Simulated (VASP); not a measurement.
# SiTe2 (P-3m1) in VASP: further runs

The runs below take SiTe2 through single point, with PBEsol.

All numbers are computed with VASP 6.6.1; they aren't measurements. Logs are shortened: lines on timing, memory, paths and dates and some standing lists are left out, and cuts for length are marked.

## 1. The cell of the first run

It takes space group P-3m1 (No. 164, trigonal). The conventional cell has a = 3.895 Å, b = 3.895 Å, c = 6.738 Å, α = 90.00°, β = 90.00°, γ = 120.00°. Si (site symmetry -3m) has 6 Te at 2.72 Å within 3.6 Å. Te (site symmetry 3m) has 3 Si at 2.72 Å within 3.6 Å.

## 2. Single point, PBEsol

Input file INCAR:

```
PREC = Accurate
ENCUT = 500
EDIFF = 1E-6
ISMEAR = 0
SIGMA = 0.05
LREAL = False
LASPH = True
NELM = 120
ALGO = Normal
ISIF = 2
LWAVE = False
LCHARG = True
GGA = PS
LELF = True
LVHAR = True
NBANDS = 15
GGA_COMPAT = False
```

Input file KPOINTS:

```
Automatic mesh
0
Gamma
  6 6 3
```

Input file POSCAR:

```
SiTe2
1.0
    3.8954817500      0.0000000000      0.0000000000
   -1.9477408750      3.3735866000      0.0000000000
    0.0000000000      0.0000000000      6.7379759667
Si Te
1 2
Direct
    0.0000000000      0.0000000000      0.0000000000
    0.3333333333      0.6666666667      0.7734080000
    0.6666666667      0.3333333333      0.2265920000
```

Potentials or basis: VASP PAW PBE potentials, release 64 (Si, Te).

On the command line:

```console
cat potpaw_PBE.64/Si/POTCAR potpaw_PBE.64/Te/POTCAR > POTCAR
mpirun -np 1 vasp_std > vasp.out
```

OUTCAR:

```text
PREC = Accurate
   ENCUT = 500
   EDIFF = 1E-6
   ISMEAR = 0
   LREAL = False
   LASPH = True
   NELM = 120
   ISIF = 2
   GGA = PS

 ion  position               nearest neighbor table
   1  0.000  0.000  0.000-   2 2.72   3 2.72   3 2.72   2 2.72   3 2.72   2 2.72
   2  0.333  0.667  0.773-   1 2.72   1 2.72   1 2.72
   3  0.667  0.333  0.227-   1 2.72   1 2.72   1 2.72

  LATTYP: Found a hexagonal cell.
 ALAT       =     3.8954817500
 C/A-ratio  =     1.7296900356

  Lattice vectors:

 A1 = (   3.8954817500,   0.0000000000,   0.0000000000)
 A2 = (  -1.9477408750,   3.3735866000,   0.0000000000)
 A3 = (   0.0000000000,   0.0000000000,   6.7379759667)

Analysis of symmetry for initial positions (statically):
=====================================================================
 Subroutine PRICEL returns:
 Original cell was already a primitive cell.

 Routine SETGRP: Setting up the symmetry group for a
 hexagonal supercell.

 Subroutine GETGRP returns: Found 12 space group operations
 (whereof 12 operations were pure point group operations)
 out of a pool of 24 trial point group operations.

The static configuration has the point symmetry D_3d.

Analysis of symmetry for dynamics (positions and initial velocities):
=====================================================================
 Subroutine PRICEL returns:
 Original cell was already a primitive cell.

 Routine SETGRP: Setting up the symmetry group for a
 hexagonal supercell.

 Subroutine GETGRP returns: Found 12 space group operations
 (whereof 12 operations were pure point group operations)
 out of a pool of 24 trial point group operations.

The dynamic configuration has the point symmetry D_3d.

 Subroutine INISYM returns: Found 12 space group operations
 (whereof 12 operations are pure point group operations),
 and found     1 'primitive' translations

----------------------------------------------------------------------------------------

                                     Primitive cell

  volume of cell :      88.5488

  direct lattice vectors                    reciprocal lattice vectors
     3.895481750  0.000000000  0.000000000     0.256707659  0.148210216  0.000000000
    -1.947740875  3.373586600  0.000000000     0.000000000  0.296420433  0.000000000
     0.000000000  0.000000000  6.737975967     0.000000000  0.000000000  0.148412521

  length of vectors
[... 86 lines left out ...]
   PSTRESS=    0.0 pullay stress
   NELECT =      16.0000    total number of electrons
   NUPDOWN=      -1.0000    fix difference up-down
   EMIN   =  10.00;   EMAX   =-10.00  energy-range for DOS
   EFERMI =   0.00;   METHOD = LEGACY
   ISMEAR =     0;   SIGMA  =   0.05  broadening in eV -4-tet -1-fermi 0-gaus
   EFERMI_NEDOS =   21; number of points for ismear=-14 and -15
   IALGO  =     38    algorithm
   IMIX   =      4    mixing-type and parameters
     AMIX     =   0.40;   BMIX     =  1.00
     AMIX_MAG =   1.60;   BMIX_MAG =  1.00
  volume/ion in A,a.u.               =      29.52       199.19
  Fermi-wavevector in a.u.,A,eV,Ry     =   0.925523  1.748985 11.654659  0.856593
  Thomas-Fermi vector in A             =   2.051387
   LORBIT       =      0    0 simple, 1 ext, 2 COOP (PROOUT), +10 PAW based schemes
   GGA     = PS    functional components
   LHFCALC =     F    Hartree Fock is set to
   AEXX    =    0.0000 exact exchange contribution
   IVDW    =     0    specifies the selected vdW correction
   LEPSILON=     F    determine dielectric tensor
   LRPA    =     F    only Hartree local field effects (RPA)
 non-spin polarized calculation
 Gauss-broadening in eV      SIGMA  =   0.05
  energy-cutoff  :      500.00
  volume of cell :       88.55
 maximum number of plane-waves:      2277
   NGX = 15   NGY = 15   NGZ = 25

 number of electron      15.9999998 magnetization

 Free energy of the ion-electron system (eV)
  ---------------------------------------------------
  ext. energy  EPLUGINS =         0.00000000
  ---------------------------------------------------
  free energy    TOTEN  =       -12.60745081 eV

  energy without entropy =      -12.60335268  energy(sigma->0) =      -12.60540175

 E-fermi :   5.2640     XC(G=0):  -9.1695

 val. band max:        5.2134410665   @ k =   0.1667   0.1667   0.0000
 cond. band min:       5.2768217609   @ k =   0.3333  -0.0000   0.3333
 fundamental gap:      0.0633806943
 Fermi energy:         5.2640384200

 k-point     1 :       0.0000    0.0000    0.0000
  band No.  band energies     occupation
      1      -8.0010      2.00000
      2      -5.7887      2.00000
      3      -0.7348      2.00000
      4       4.3544      2.00000
      5       4.3544      2.00000
      6       4.9058      2.00000
      7       4.9058      2.00000
      8       5.0890      2.00000
      9       5.8552      0.00000
     10       7.8775      0.00000
     11       8.5590      0.00000
     12       8.5590      0.00000
     13      10.8594      0.00000
     14      11.8039      0.00000
[... 275 lines left out ...]
      2      -5.2900      2.00000
      3      -2.8686      2.00000
      4       0.8276      2.00000
      5       0.8276      2.00000
      6       1.2032      2.00000
      7       4.4511      2.00000
      8       4.4511      2.00000
      9       6.5490      0.00000
     10       9.3355      0.00000
     11       9.3355      0.00000
     12       9.9101      0.00000
     13      12.0873      0.00000
     14      12.0873      0.00000
     15      12.2527      0.00000

------------------------ aborting loop because EDIFF is reached ----------------------------------------

  FORCE on cell =-STRESS in cart. coord.  units (eV):
  Direction    XX          YY          ZZ          XY          YZ          ZX
  --------------------------------------------------------------------------------------
  -------------------------------------------------------------------------------------
  Total       -1.9958892     -1.9958898      1.4004831     -0.0000000     -0.0000000      0.0000000
  in kB      -36.1130797    -36.1130892     25.3399622     -0.0000000     -0.0000000      0.0000000
  external PRESSURE =     -15.6287356 kB  Pullay stress =       0.0000000 kB

 VOLUME and BASIS-vectors are now :
 -----------------------------------------------------------------------------
  energy-cutoff  :      500.00
  volume of cell :       88.55
      direct lattice vectors                 reciprocal lattice vectors
     3.895481750  0.000000000  0.000000000     0.256707659  0.148210216  0.000000000
    -1.947740875  3.373586600  0.000000000     0.000000000  0.296420433  0.000000000
     0.000000000  0.000000000  6.737975967     0.000000000  0.000000000  0.148412521

 POSITION                                       TOTAL-FORCE (eV/Angst)
 -----------------------------------------------------------------------------------
      0.00000      0.00000      0.00000         0.000000      0.000000      0.000000
     -0.00000      2.24906      5.21120        -0.000000      0.000000     -0.574227
      1.94774      1.12453      1.52677         0.000000     -0.000000      0.574227
 -----------------------------------------------------------------------------------
    total drift:                                0.000000     -0.000000      0.000000

  FREE ENERGIE OF THE ION-ELECTRON SYSTEM (eV)
  ---------------------------------------------------
  free  energy   TOTEN  =       -12.6074508072 eV

  energy  without entropy=      -12.6033526841  energy(sigma->0) =      -12.60540175
```

OSZICAR:

```text
N       E                     dE             d eps       ncg     rms          rms(c)
DAV:   1     0.496762907771E+02    0.49676E+02   -0.53942E+03   510   0.794E+02
DAV:   2    -0.919330959768E+01   -0.58870E+02   -0.54016E+02   664   0.128E+02
DAV:   3    -0.126212288057E+02   -0.34279E+01   -0.33822E+01   643   0.320E+01
DAV:   4    -0.126889994098E+02   -0.67771E-01   -0.67755E-01   738   0.533E+00
DAV:   5    -0.126900101930E+02   -0.10108E-02   -0.10108E-02   678   0.542E-01    0.874E+00
DAV:   6    -0.126311119410E+02    0.58898E-01   -0.28515E-02   622   0.108E+00    0.499E+00
DAV:   7    -0.126074889910E+02    0.23623E-01   -0.42159E-02   636   0.117E+00    0.370E-01
DAV:   8    -0.126074493099E+02    0.39681E-04   -0.45900E-03   601   0.404E-01    0.273E-01
DAV:   9    -0.126074730794E+02   -0.23769E-04   -0.33649E-04   787   0.109E-01    0.128E-01
DAV:  10    -0.126074507096E+02    0.22370E-04   -0.87624E-05   636   0.515E-02    0.151E-02
DAV:  11    -0.126074505863E+02    0.12328E-06   -0.11634E-05   636   0.186E-02    0.123E-02
DAV:  12    -0.126074508072E+02   -0.22086E-06   -0.51816E-07   451   0.465E-03
   1 F= -.12607451E+02 E0= -.12605402E+02  d E =-.409812E-02
```

It took 21 s on 1 thread of Intel Xeon Platinum 8375C at 2.90GHz (Ice Lake), shared host; peak memory 0.19 GiB.

What came out:

| Property | Result |
| --- | --- |
| Free energy | -12.6075 eV |
| Pressure | -1.6 GPa |
| Largest force | 0.574 eV/Å |
| Band gap on the k mesh | zero (bands 8 and 9 overlap by 0.53 eV) |

Forces on the atoms (eV/Å):
```
Si   0.000  0.000  0.000
Te   0.000  0.000 -0.574
Te   0.000  0.000  0.574
```

Stress tensor (GPa, compression positive):
```
-3.61  0.00  0.00
 0.00 -3.61  0.00
 0.00  0.00  2.53
```

Caveat: the PAW data sets were made with another functional, which shifts forces and pressure a little; spin-orbit coupling is left out, which moves the levels of the heavy elements; this functional lacks dispersion, which binds the layers, so the pressure and a relaxed spacing across them are unreliable.

## 3. Single point, PBEsol

Input file INCAR:

```
SYSTEM = SiTe2
ALGO = Normal
EDIFF = 1E-6
ENCUT = 500
GGA = PS
GGA_COMPAT = .FALSE.
ISIF = 2
ISMEAR = 0
LASPH = .TRUE.
LCHARG = .FALSE.
LREAL = .FALSE.
LWAVE = .FALSE.
NBANDS = 15
NELM = 120
PREC = Accurate
SIGMA = 0.05
```

Input file KPOINTS:

```
k-points
0
G
  6 6 3
  0 0 0
```

Input file POSCAR:

```
SiTe2
1.0
    3.9904935000      0.0000000000      0.0000000000
   -1.9952467500      3.4558692000      0.0000000000
    0.0000000000      0.0000000000      6.4209396825
Si Te
1 2
Direct
    0.0000000000      0.0000000000      0.0000000000
    0.3333333333      0.6666666667      0.7734080000
    0.6666666667      0.3333333333      0.2265920000
```

Potentials or basis: VASP PAW PBE potentials, release 64 (Si, Te).

On the command line:

```console
cat potpaw_PBE.64/Si/POTCAR potpaw_PBE.64/Te/POTCAR > POTCAR
mpirun -np 1 vasp_std > vasp.out
```

Run time: 21 s. Hardware: 1 thread of Intel Xeon Platinum 8375C at 2.90GHz (Ice Lake), shared host; peak memory 0.2 GiB.

Results (log left out):

```
Free energy            : -12.4691 eV
Pressure               : -1.9 GPa
Largest force          : 0.726 eV/Å
Band gap on the k mesh : zero (bands 8 and 9 overlap by 0.49 eV)
```

Forces on the atoms (eV/Å):
```
Si   0.000  0.000  0.000
Te   0.000  0.000 -0.726
Te   0.000  0.000  0.726
```

Stress tensor (GPa, compression positive):
```
-3.69  0.00  0.00
 0.00 -3.69  0.00
 0.00  0.00  1.76
```

Levels at points of the mesh, in eV from the Fermi level:
```
           k point  band 6  band 7  band 8  band 9  band 10  band 11
(0.00, 0.00, 0.00)   -0.71   -0.71    0.10    0.36     2.12     3.23
(0.50, 0.00, 0.00)   -2.87   -1.23   -0.36   -0.29     2.91     4.32
```

Caveat: the PAW data sets were made with another functional, which shifts forces and pressure a little; spin-orbit coupling is left out, which moves the levels of the heavy elements; this functional lacks dispersion, which binds the layers, so the pressure and a relaxed spacing across them are unreliable.
